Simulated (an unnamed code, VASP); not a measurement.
# Cs2SnI6: VASP beside the unnamed code, part 2 of 2

Wanted: the spread between two codes on one cell, functional and k mesh.

VASP 6.6.1 and the unnamed code.

So far. Step 2 (unnamed code: single point, PBE): The run ends at a pressure of 1.57 GPa, with forces up to 0.28 eV/Å.

## Step 3: VASP: single point, PBE

Level of this step: PBE; plane waves and PAW (Sn_d, Cs_sv, I, Sn_d) (VASP).

The same cell, functional, mesh and smearing now go to VASP, with its own data sets and cutoff.

Lines of VASP's logs that name or quote its potential files are left out.

INCAR

```
SYSTEM = Cs2SnI6
PREC = Accurate
ENCUT = 400
EDIFF = 1E-06
NELM = 100
ISMEAR = 0
SIGMA = 0.05
LREAL = Auto
ALGO = Normal
GGA = PE
LWAVE = .FALSE.
LCHARG = .FALSE.
NCORE = 8
ICORELEVEL = 1
```

POSCAR

```
Cs2SnI6
1.0
    0.0000000000     11.6276000000     11.6276000000
   11.6276000000      0.0000000000     11.6276000000
   11.6276000000     11.6276000000      0.0000000000
Sn Cs I Sn
1 16 48 7
Direct
    0.0000000000      0.0000000000      0.0000000000
    0.1250000000      0.1250000000      0.1250000000
    0.1250000000      0.1250000000      0.6250000000
    0.1250000000      0.6250000000      0.1250000000
    0.1250000000      0.6250000000      0.6250000000
    0.6250000000      0.1250000000      0.1250000000
    0.6250000000      0.1250000000      0.6250000000
    0.6250000000      0.6250000000      0.1250000000
    0.6250000000      0.6250000000      0.6250000000
    0.3750000000      0.3750000000      0.3750000000
    0.3750000000      0.3750000000      0.8750000000
    0.3750000000      0.8750000000      0.3750000000
    0.3750000000      0.8750000000      0.8750000000
    0.8750000000      0.3750000000      0.3750000000
    0.8750000000      0.3750000000      0.8750000000
    0.8750000000      0.8750000000      0.3750000000
    0.8750000000      0.8750000000      0.8750000000
    0.3773200000      0.1226800000      0.1226800000
    0.3773200000      0.1226800000      0.6226800000
    0.3773200000      0.6226800000      0.1226800000
    0.3773200000      0.6226800000      0.6226800000
    0.8773200000      0.1226800000      0.1226800000
    0.8773200000      0.1226800000      0.6226800000
    0.8773200000      0.6226800000      0.1226800000
    0.8773200000      0.6226800000      0.6226800000
    0.1226800000      0.3773200000      0.1226800000
    0.1226800000      0.3773200000      0.6226800000
    0.1226800000      0.8773200000      0.1226800000
    0.1226800000      0.8773200000      0.6226800000
    0.6226800000      0.3773200000      0.1226800000
    0.6226800000      0.3773200000      0.6226800000
    0.6226800000      0.8773200000      0.1226800000
    0.6226800000      0.8773200000      0.6226800000
    0.1226800000      0.3773200000      0.3773200000
    0.1226800000      0.3773200000      0.8773200000
    0.1226800000      0.8773200000      0.3773200000
    0.1226800000      0.8773200000      0.8773200000
    0.6226800000      0.3773200000      0.3773200000
    0.6226800000      0.3773200000      0.8773200000
    0.6226800000      0.8773200000      0.3773200000
    0.6226800000      0.8773200000      0.8773200000
    0.3773200000      0.1226800000      0.3773200000
    0.3773200000      0.1226800000      0.8773200000
    0.3773200000      0.6226800000      0.3773200000
    0.3773200000      0.6226800000      0.8773200000
    0.8773200000      0.1226800000      0.3773200000
    0.8773200000      0.1226800000      0.8773200000
    0.8773200000      0.6226800000      0.3773200000
    0.8773200000      0.6226800000      0.8773200000
    0.1226800000      0.1226800000      0.3773200000
    0.1226800000      0.1226800000      0.8773200000
    0.1226800000      0.6226800000      0.3773200000
    0.1226800000      0.6226800000      0.8773200000
    0.6226800000      0.1226800000      0.3773200000
    0.6226800000      0.1226800000      0.8773200000
    0.6226800000      0.6226800000      0.3773200000
    0.6226800000      0.6226800000      0.8773200000
    0.3773200000      0.3773200000      0.1226800000
    0.3773200000      0.3773200000      0.6226800000
    0.3773200000      0.8773200000      0.1226800000
    0.3773200000      0.8773200000      0.6226800000
    0.8773200000      0.3773200000      0.1226800000
    0.8773200000      0.3773200000      0.6226800000
    0.8773200000      0.8773200000      0.1226800000
    0.8773200000      0.8773200000      0.6226800000
    0.0000000000      0.0000000000      0.5000000000
    0.0000000000      0.5000000000      0.0000000000
    0.0000000000      0.5000000000      0.5000000000
    0.5000000000      0.0000000000      0.0000000000
    0.5000000000      0.0000000000      0.5000000000
    0.5000000000      0.5000000000      0.0000000000
    0.5000000000      0.5000000000      0.5000000000
```

KPOINTS

```
Automatic mesh
0
Gamma
2 2 2
0 0 0
```

Potentials, in the order of the species: Sn_d, Cs_sv, I and Sn_d (PBE family, release 64).

Launch:

```
mpirun -np 8 vasp_std
```

Numbers of over 12 decimals in the logs are rounded to 6 here.

The program printed:

```text
[banner, memory and clock lines left out]
running    8 mpi-ranks, on    1 nodes
[...]
|                                                                             |
|           W    W    AA    RRRRR   N    N  II  N    N   GGGG   !!!           |
|           W    W   A  A   R    R  NN   N  II  NN   N  G    G  !!!           |
|           W    W  A    A  R    R  N N  N  II  N N  N  G       !!!           |
|           W WW W  AAAAAA  RRRRR   N  N N  II  N  N N  G  GGG   !            |
|           WW  WW  A    A  R   R   N   NN  II  N   NN  G    G                |
|           W    W  A    A  R    R  N    N  II  N    N   GGGG   !!!           |
|                                                                             |
|     For optimal performance we recommend to set                             |
|       NCORE = 2 up to number-of-cores-per-socket                            |
|     NCORE specifies how many cores store one orbital (NPAR=cpu/NCORE).      |
|     This setting can greatly improve the performance of VASP for DFT.       |
|     The default, NCORE=1 might be grossly inefficient on modern             |
|     multi-core architectures or massively parallel machines. Do your        |
|     Unfortunately you need to use the default for GW and RPA                |
|     calculations (for HF NCORE is supported but not extensively tested      |
|     yet).                                                                   |
|                                                                             |

 LDA part: xc-table for (Slater+PW92), standard interpolation
 POSCAR, INCAR and KPOINTS ok, starting setup
[...]
entering main loop
       N       E                     dE             d eps       ncg     rms          rms(c)
DAV:   1     0.450145698653E+04    0.45015E+04   -0.20238E+05  2274   0.120E+03
DAV:   2     0.420469966606E+03   -0.40810E+04   -0.39489E+04  2626   0.259E+02
DAV:   3    -0.156724963476E+03   -0.57719E+03   -0.57131E+03  2467   0.124E+02
DAV:   4    -0.185146340825E+03   -0.28421E+02   -0.28325E+02  2436   0.343E+01
[...]
DAV:  12    -0.182489363388E+03   -0.33592E-03   -0.41849E-04  2396   0.294E-02    0.504E-02
DAV:  13    -0.182489405008E+03   -0.41620E-04   -0.93986E-05  2380   0.132E-02    0.120E-02
DAV:  14    -0.182489404750E+03    0.25753E-06   -0.54281E-06  1980   0.393E-03
   1 F= -.18248940E+03 E0= -.18248872E+03  d E =-.137722E-02
```

Parts of OUTCAR (step 3):

```text
  Total       30.6463554     30.6463554     30.6463554     -0.0000000      0.0000000     -0.0000000
  in kB       15.6166965     15.6166965     15.6166965     -0.0000000      0.0000000     -0.0000000
  external PRESSURE =      15.6166965 kB  Pullay stress =       0.0000000 kB

 POSITION                                       TOTAL-FORCE (eV/Angst)
 -----------------------------------------------------------------------------------
      0.00000      0.00000      0.00000         0.000000      0.000000      0.000000
      2.90690      2.90690      2.90690        -0.000001     -0.000001     -0.000001
      8.72070      8.72070      2.90690         0.000001      0.000001     -0.000001
      8.72070      2.90690      8.72070         0.000001     -0.000001      0.000001
     14.53450      8.72070      8.72070         0.000001     -0.000001     -0.000001
      2.90690      8.72070      8.72070        -0.000001      0.000001      0.000001
      8.72070     14.53450      8.72070        -0.000001      0.000001     -0.000001
      8.72070      8.72070     14.53450        -0.000001     -0.000001      0.000001
     14.53450     14.53450     14.53450         0.000001      0.000001      0.000001
      8.72070      8.72070      8.72070        -0.000001     -0.000001     -0.000001
     14.53450     14.53450      8.72070         0.000001      0.000001     -0.000001
     14.53450      8.72070     14.53450         0.000001     -0.000001      0.000001
     20.34830     14.53450     14.53450         0.000001     -0.000001     -0.000001
      8.72070     14.53450     14.53450        -0.000001      0.000001      0.000001
[...]
-----------------------------------------------------------------------------------
    total drift:                               -0.000000      0.000000      0.000000

  FREE ENERGIE OF THE ION-ELECTRON SYSTEM (eV)
  ---------------------------------------------------
  free  energy   TOTEN  =      -182.4894047503 eV

  energy  without entropy=     -182.4880275273  energy(sigma->0) =     -182.48871614

[... 3 further parts left out ...]
[key lines of the parts left out:]
E-fermi :   2.0263
```

The gap is read on the k-mesh alone, so it is an upper bound where the band edges lie off the mesh. These are scalar-relativistic Kohn-Sham levels of the ground state, with no core hole, so they are not binding energies.

## Step 4: Differences

Known differences besides the potentials themselves: the data sets hold 1072 valence electrons in the unnamed code (default PAW (the set named soft_2) files) and 592 in VASP; the cutoff is 420 eV in the unnamed code and 400 eV in VASP (PREC = Accurate, projectors in real space); VASP leaves aspherical gradient terms in its spheres out (LASPH is not set), the unnamed code keeps them. Total energies have different zeros and are not compared.

Compared:

| quantity | unnamed code | VASP | difference |
| --- | --- | --- | --- |
| pressure (GPa) | 1.57 | 1.56 | +0.01 |
| gap on the k mesh (eV) | 0.158 | 0.155 | +0.003 |

Forces on 8 of the 72 atoms, those with the largest forces and the largest differences (eV/Å; atoms numbered as in POSCAR):

| atom | unnamed code x, y, z | VASP x, y, z |
| --- | --- | --- |
| I50 | 0.000, 0.000, 0.279 | 0.000, 0.000, 0.277 |
| I54 | 0.000, 0.000, 0.279 | 0.000, 0.000, 0.277 |
| I56 | 0.000, 0.000, 0.279 | 0.000, 0.000, 0.277 |
| I57 | 0.000, 0.000, 0.279 | 0.000, 0.000, 0.277 |
| I58 | 0.000, 0.000, -0.279 | 0.000, 0.000, -0.277 |
| I59 | 0.000, 0.000, -0.279 | 0.000, 0.000, -0.277 |
| I60 | 0.000, 0.000, -0.279 | 0.000, 0.000, -0.277 |
| I61 | 0.000, 0.000, -0.279 | 0.000, 0.000, -0.277 |

The forces differ by 0.7 meV/Å r.m.s., which is 0.5 % of the r.m.s. force of 0.13 eV/Å (both taken over all components). A gap on the mesh is an upper bound, since the band edges may lie between its points. The unnamed code's pressure holds a Pulay correction of 0.02 GPa; VASP's holds none.

## Step 5: Summary of results

```yaml
r_m_s_force_difference_single_point_pbe: 0.66 meV/Å
```

**Reading.** The r.m.s. force difference is 0.66 meV/Å (single point, PBE), within the 12 meV/Å picked in this series as the mark of a large difference. Such differences can come from data sets, numerical settings and the points named under the comparisons, not from the functional's error against experiment.

[Lines on the potential files, build, host, timing and source positions are cut from VASP's logs without a mark.]

[Logs are printed without paths, hosts, clocks, repeated set-up lines and the standing remarks that a program may print on its own settings, such as how far it seeks lower states.]

[Hosts, paths, dates, database ids (printed as entryN), source tags and the programs' standing remarks are cut or masked in the printed files.]
